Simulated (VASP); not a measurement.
Here is a VASP 6.6.1 calculation.

Contents of INCAR:

```
SYSTEM = ZnCu3H6Cl2O6
PREC = Accurate
ENCUT = 520
EDIFF = 1E-6
ISMEAR = -1
SIGMA = 0.05
LREAL = Auto
LASPH = .TRUE.
NELM = 100
ALGO = Fast
ISIF = 2
LWAVE = .FALSE.
LCHARG = .FALSE.
GGA = PE
NBANDS = 66
```

The input KPOINTS:

```
regular mesh
0
G
  2 2 2
  0 0 0
```

File POSCAR:

```
ZnCu3H6Cl2O6
1.0
    3.4146500000      1.9714490000      4.6746670000
   -3.4146500000      1.9714490000      4.6746670000
    0.0000000000     -3.9428980000      4.6746670000
Zn Cu H Cl O
1 3 6 2 6
Direct
    0.0013660068      0.0341658546      0.0077225565
    0.0058055464      0.4799390593      0.0182912967
    0.0271850982     -0.0320010556      0.5216228230
    0.4843505004      0.0171576696     -0.0066707837
    0.6312403451      0.2687434567      0.2987325987
    0.2574001153      0.6895381089      0.2575112050
    0.3159215795      0.3055251992      0.6758862720
    0.7292496532      0.7973386227      0.3006648739
    0.6988398539      0.3236330245      0.7453535785
    0.3123245311      0.7087926904      0.7414040447
    0.6555770876      0.6365121761      0.7240329542
    0.2944081330      0.3130337608      0.3421444618
    0.7956324328      0.2541713753      0.2482779590
    0.2415155235      0.8570690942      0.2246326296
    0.2441952480      0.2368445679      0.8462418921
    0.7653695425      0.7740087881      0.1230074607
    0.7694874759      0.1468467953      0.8052215103
    0.1326567229      0.7409474701      0.7799253525
```

Potentials or basis: VASP PAW PBE potentials, release 64 (Zn, Cu, H, Cl, O).

Launch:

```sh
$ cat potpaw_PBE.64/Zn/POTCAR potpaw_PBE.64/Cu/POTCAR potpaw_PBE.64/H/POTCAR potpaw_PBE.64/Cl/POTCAR potpaw_PBE.64/O/POTCAR > POTCAR
$ mpirun -np 1 vasp_std > vasp.out
```

Q: Estimate the band gap on the k mesh.

A: None (metal or under the smearing width).

Q: Estimate the largest force.

A: 6.564 eV/Å.

Q: Estimate the pressure.

A: 7.7 GPa.

Stress tensor (GPa, compression positive):
```
10.00 -2.87  1.30
-2.87  8.86  3.06
 1.30  3.06  4.34
```

Caveat: the k mesh is coarse (spacing up to 0.58 Å⁻¹), so the values aren't converged; an odd number of electrons without spin polarisation forces a metal; a magnetic or distorted state may lie lower; the run has no spin polarisation; semilocal functionals often make such compounds metallic where correlation or magnetic order opens a gap, which also shifts bond lengths. With open d or f shells a metallic result of PBE can be an artefact of self-interaction; +U or a hybrid may open a gap.

Run time: the PBE single point behind this (18 atoms in its input) needed 2.7 min (wall time) on one MPI rank of Intel Xeon Platinum 8488C (Sapphire Rapids). The host was shared, so the time is rough.
